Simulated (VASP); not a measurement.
**Te2Mo: single point with PBEsol**

**Measured values to compare with.**

“Broadband infrared study of pressure-tunable Fano resonance and metallization transition in 2H-MoTe2”, 2022, pmc:9569381 quotes, for a bulk crystal of Te2Mo at 300 K: band gap 0.88 ± 0.05 eV (indirect).

Crystal: Te2Mo.

```
CELL_PARAMETERS angstrom
3.51820 0.00000 0.00000
-1.75910 3.04685 0.00000
0.00000 0.00000 13.97360
ATOMIC_POSITIONS crystal
Te 0.66667 0.33333 0.37900
Te 0.33333 0.66667 0.87900
Te 0.66667 0.33333 0.12100
Te 0.33333 0.66667 0.62100
Mo 0.66667 0.33333 0.75000
Mo 0.33333 0.66667 0.25000
```

```yaml
Program: VASP 6.6.1
Task: single point
Functional: PBEsol
Potentials_or_basis: VASP PAW PBE potentials, release 64 (Te, Mo_sv)
Cutoff: 500 eV
k_mesh: 7 × 7 × 2
Occupations: fermi-dirac, width 0.005 eV
Spin: no spin polarisation
```

```
Pressure               : -1.0 GPa
Largest force          : 0.061 eV/Å
Band gap on the k mesh : 0.81 eV, indirect (least direct gap 1.25 eV)
```

Forces in eV/Å, atoms in the order of the input:
```
Te   0.000  0.000 -0.061
Te   0.000  0.000 -0.061
Te   0.000  0.000  0.061
Te   0.000  0.000  0.061
Mo   0.000  0.000  0.000
Mo   0.000  0.000  0.000
```

Stress tensor (GPa, compression positive):
```
-1.20  0.00  0.00
 0.00 -1.20  0.00
 0.00  0.00 -0.49
```

Levels at points of the mesh, in eV from the valence-band top:
```csv
k point,band 22,band 23,band 24,band 25,band 26,band 27,band 28,band 29,band 30,band 31
"(0.00, 0.00, 0.00)",-1.06,-1.03,-1.03,-0.31,0.00,2.91,2.91,3.04,3.04,3.14
"(0.00, 0.00, 0.50)",-1.05,-1.05,-1.05,-0.08,-0.08,2.94,2.94,2.94,2.94,3.29
```

It took 100 s on 1 thread of Intel(R) Xeon(R) Platinum 8375C CPU @ 2.90GHz (Ice Lake), on a shared host, peak memory 0.3 GiB.

Against the measured gap of Te2Mo, 0.88 eV (indirect; 300 K; quoted in “Broadband infrared study of pressure-tunable Fano resonance and metallization transition in 2H-MoTe2”, 2022, pmc:9569381), the calculated 0.81 eV is off by -0.07 eV. Spin-orbit coupling on Mo, Te is left out. The value is that of PBEsol on a finite k mesh, which can miss the band edges, without temperature or zero-point motion. Semilocal functionals fall short of measured gaps as a rule.

Caveat: the PAW data sets were made with another functional, which shifts forces and pressure a little; spin-orbit coupling is left out, which moves the levels of the heavy elements; this functional lacks dispersion, which binds the layers, so the pressure and a relaxed spacing across them are unreliable.
